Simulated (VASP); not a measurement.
## CaHCl in VASP 6.6.1, single-point calculation

INCAR

```
NSW = 0
NELM = 57
ALGO = Conjugate
IBRION = -1
NBANDS = 27
ISIF = 2
SIGMA = 0.3
LCHARG = .FALSE.
EDIFF = 1E-7
LASPH = .TRUE.
ISMEAR = -1
PREC = Accurate
LWAVE = .FALSE.
ENCUT = 520
GGA = PE
LREAL = .FALSE.
```

KPOINTS

```
KPOINTS created by Atomic Simulation Environment
0
Gamma
6 6 4
0 0 0
```

POSCAR

```
Ca H  Cl
 1.0000000000000000
     3.7989685084999998    0.0000000000000000    0.0000000000000000
     0.0000000000000000    3.7989685084999998    0.0000000000000000
     0.0000000000000000    0.0000000000000000    6.5367044275000001
 Ca  H   Cl
   2   2   2
Cartesian
  0.0000000000000000  1.8994842542499999  1.2789377519862100
  1.8994842542499999  0.0000000000000000  5.2577666755137891
 -0.0000000000000000  0.0000000000000000  0.0000000000000000
  1.8994842542499999  1.8994842542499999  0.0000000000000000
  0.0000000000000000  1.8994842542499999  4.2440094903190628
  1.8994842542499999 -0.0000000000000000  2.2926949371809364
```

The recommended PBE PAW datasets give the neutral cell 36 valence electrons.

Command

```
mpirun -np 1 vasp_std
```

OSZICAR

```
N       E                     dE             d eps       ncg     rms           ort
DAV:   1     0.312461060288E+03    0.31246E+03   -0.18584E+04   810   0.131E+03
DAV:   2    -0.544860448687E+00   -0.31301E+03   -0.30406E+03   810   0.348E+02
DAV:   3    -0.231946205716E+02   -0.22650E+02   -0.22544E+02   810   0.832E+01
DAV:   4    -0.243058462341E+02   -0.11112E+01   -0.11084E+01   810   0.160E+01
DAV:   5    -0.243381650896E+02   -0.32319E-01   -0.32318E-01   810   0.179E+00
SDA:   6    -0.221269844209E+02    0.22112E+01   -0.32318E-01   810   0.370E+01   0.000E+00
CGA:   7    -0.230002146284E+02   -0.87323E+00   -0.87158E+00   810   0.477E+00   0.333E-01
CGA:   8    -0.231428596988E+02   -0.14265E+00   -0.14251E+00   810   0.115E+00   0.152E-02
CGA:   9    -0.231813655789E+02   -0.38506E-01   -0.38590E-01   810   0.472E-01  -0.669E-03
CGA:  10    -0.231948693640E+02   -0.13504E-01   -0.13498E-01   810   0.161E-01   0.817E-04
...
CGA:  22    -0.232050001198E+02   -0.10164E-05   -0.10000E-05   810   0.107E-05   0.116E-06
CGA:  23    -0.232050006631E+02   -0.54332E-06   -0.52909E-06   810   0.591E-06   0.182E-06
SDA:  24    -0.232050011510E+02   -0.48785E-06   -0.64057E-06   810   0.113E-05  -0.286E-06
CGA:  25    -0.232050015034E+02   -0.35237E-06   -0.36379E-06   810   0.162E-06   0.903E-07
CGA:  26    -0.232050016098E+02   -0.10648E-06   -0.11339E-06   810   0.149E-06  -0.337E-07
CGA:  27    -0.232050017342E+02   -0.12441E-06   -0.12463E-06   810   0.175E-06  -0.344E-07
CGA:  28    -0.232050018184E+02   -0.84144E-07   -0.84367E-07   810   0.130E-06  -0.436E-08
SDA:  29    -0.232050019600E+02   -0.14157E-06   -0.14216E-06   810   0.172E-06  -0.436E-07
CGA:  30    -0.232050020020E+02   -0.42073E-07   -0.51204E-07   810   0.385E-07   0.368E-07
   1 F= -.23205002E+02 E0= -.23203293E+02  d E =-.341821E-02
```

Standard output (part)

```
POSCAR found type information on POSCAR CaH Cl
 POSCAR found :  3 types and       6 ions
 LDA part: xc-table for (Slater+PW92), standard interpolation
 POSCAR, INCAR and KPOINTS ok, starting setup
 WAVECAR not read
 entering main loop
 gam= 0.000 g(H,U,f)=  0.290E+01 0.802E+00 0.323E-03 ort(H,U,f) = 0.000E+00 0.000E+00 0.000E+00
 gam= 0.000 trial= 0.400  step=  0.4705 mean=  0.4000
 gam= 0.129 g(H,U,f)=  0.444E+00 0.331E-01 0.822E-04 ort(H,U,f) =-0.900E-01 0.123E+00 0.203E-03
 gam= 0.129 trial= 0.407  step=  0.5916 mean=  0.4071
 gam= 0.242 g(H,U,f)=  0.108E+00 0.713E-02 0.443E-04 ort(H,U,f) =-0.210E-01 0.223E-01 0.136E-03
 gam= 0.242 trial= 0.426  step=  0.6665 mean=  0.4255
 gam= 0.409 g(H,U,f)=  0.463E-01 0.889E-03 0.227E-05 ort(H,U,f) =-0.418E-02 0.348E-02 0.222E-04
 gam= 0.409 trial= 0.450  step=  0.5757 mean=  0.4496
 gam= 0.341 g(H,U,f)=  0.156E-01 0.472E-03 0.103E-05 ort(H,U,f) = 0.116E-02-0.107E-02-0.852E-05
 gam= 0.341 trial= 0.462  step=  0.7088 mean=  0.4622
 gam= 0.370 g(H,U,f)=  0.535E-02 0.591E-03 0.359E-05 ort(H,U,f) = 0.224E-03-0.261E-03-0.382E-05
 gam= 0.370 trial= 0.487  step=  0.7295 mean=  0.4869
 gam= 0.515 g(H,U,f)=  0.283E-02 0.224E-03 0.265E-05 ort(H,U,f) =-0.229E-03 0.149E-03 0.176E-05
 gam= 0.515 trial= 0.511  step=  0.8358 mean=  0.5111
 gam= 0.470 g(H,U,f)=  0.139E-02 0.471E-04 0.390E-06 ort(H,U,f) =-0.551E-04 0.606E-04 0.130E-05
 gam= 0.470 trial= 0.544  step=  0.9084 mean=  0.5436
...
```

From OUTCAR

```
k-points           NKPTS =     30   k-points in BZ     NKDIM =     30   number of bands    NBANDS=     27

   NELECT =      36.0000    total number of electrons

   dimension x,y,z NGX =    28 NGY =   28 NGZ =   50
   dimension x,y,z NGXF=    56 NGYF=   56 NGZF=  100

  energy-cutoff  :      520.00
  volume of cell :       94.34
      direct lattice vectors                 reciprocal lattice vectors
     3.798968508  0.000000000  0.000000000     0.263229347  0.000000000  0.000000000
     0.000000000  3.798968508  0.000000000     0.000000000  0.263229347  0.000000000
     0.000000000  0.000000000  6.536704428     0.000000000  0.000000000  0.152982288

 k-points in reciprocal lattice and weights: KPOINTS created by Atomic Simulation Env
   0.00000000  0.00000000  0.00000000       0.007
   0.16666667  0.00000000  0.00000000       0.028
   0.33333333  0.00000000  0.00000000       0.028
   0.50000000  0.00000000  0.00000000       0.014
   0.16666667  0.16666667  0.00000000       0.028
   0.33333333  0.16666667  0.00000000       0.056
   0.50000000  0.16666667  0.00000000       0.028
   0.33333333  0.33333333  0.00000000       0.028
   ...

 E-fermi :   4.4861

 k-point     1 :       0.0000    0.0000    0.0000
  band No.  band energies     occupation
      1     -36.4151      2.00000
      2     -36.3935      2.00000
      3     -17.5600      2.00000
      4     -17.4128      2.00000
      5     -17.4128      2.00000
      6     -17.3929      2.00000
      7     -17.3597      2.00000
      8     -17.3597      2.00000
      9     -12.3676      2.00000
     10     -11.6233      2.00000
     11      -1.8879      2.00000
     12      -0.2702      2.00000
     13      -0.2702      2.00000
     14       0.1385      2.00000
     15       0.8122      1.99999
     16       0.8122      1.99999
     17       0.8955      1.99999
     18       2.1531      1.99916
     19       6.5749      0.00189
     20       7.2813      0.00018
     21       7.7095      0.00004
     22       7.7095      0.00004
     23       8.4234      0.00000
     24       8.6253      0.00000
     25       8.8573      0.00000
     26       9.0150      0.00000
     27       9.5527      0.00000

 k-point     2 :       0.1667    0.0000    0.0000
  band No.  band energies     occupation
      1     -36.4116      2.00000
      2     -36.3928      2.00000
      3     -17.5438      2.00000
      4     -17.4658      2.00000
      5     -17.4066      2.00000
      6     -17.4054      2.00000
      7     -17.3834      2.00000
      8     -17.3595      2.00000
      9     -12.2646      2.00000
     10     -11.6131      2.00000
     11      -1.6898      2.00000
     12      -0.8637      2.00000
     13      -0.2287      2.00000
     14      -0.0893      2.00000
     15       0.4375      2.00000
     16       0.6889      1.99999
     17       1.4982      1.99991
     18       2.1406      1.99920
     19       6.9375      0.00057
     20       7.0095      0.00044
     21       7.4098      0.00012
     22       7.4738      0.00009
     23       8.6121      0.00000
     24       8.6371      0.00000
     25       9.1887      0.00000
     26       9.3451      0.00000
     27       9.4595      0.00000

 ...

  Total        2.0179145      2.0179145      2.5990460      0.0000000      0.0000000      0.0000000
  in kB       34.2707103     34.2707103     44.1402016      0.0000000      0.0000000      0.0000000
  external PRESSURE =      37.5605407 kB  Pullay stress =       0.0000000 kB

 POSITION                                       TOTAL-FORCE (eV/Angst)
 -----------------------------------------------------------------------------------
      0.00000      1.89948      1.27894         0.000000      0.000000     -0.060505
      1.89948      0.00000      5.25777         0.000000     -0.000000      0.060505
      0.00000      0.00000      0.00000         0.000000     -0.000000      0.000000
      1.89948      1.89948      0.00000         0.000000     -0.000000      0.000000
      0.00000      1.89948      4.24401        -0.000000     -0.000000      0.017628
      1.89948      0.00000      2.29269         0.000000     -0.000000     -0.017628
 -----------------------------------------------------------------------------------
    total drift:                                0.000000      0.000000      0.000000

  FREE ENERGIE OF THE ION-ELECTRON SYSTEM (eV)
  ---------------------------------------------------
  free  energy   TOTEN  =       -23.2050020020 eV

  energy  without entropy=      -23.2015837900  energy(sigma->0) =      -23.20329290
```

It converged. Results: gap between bands v and c on the k mesh 3.86 eV; least direct gap on the k mesh 3.87 eV; pressure 3.8 GPa; largest force 0.06 eV/Å. Band v is the last that the valence electrons fill when counted band by band, and c is the next.

On sound settings PBE gives a gap of 3.86 eV on its mesh and a pressure of 3.8 GPa for the intended cell.

The run took about 2.3 min on one core of a shared host (Intel Xeon Platinum 8488C) and held 0.3 GiB at most.
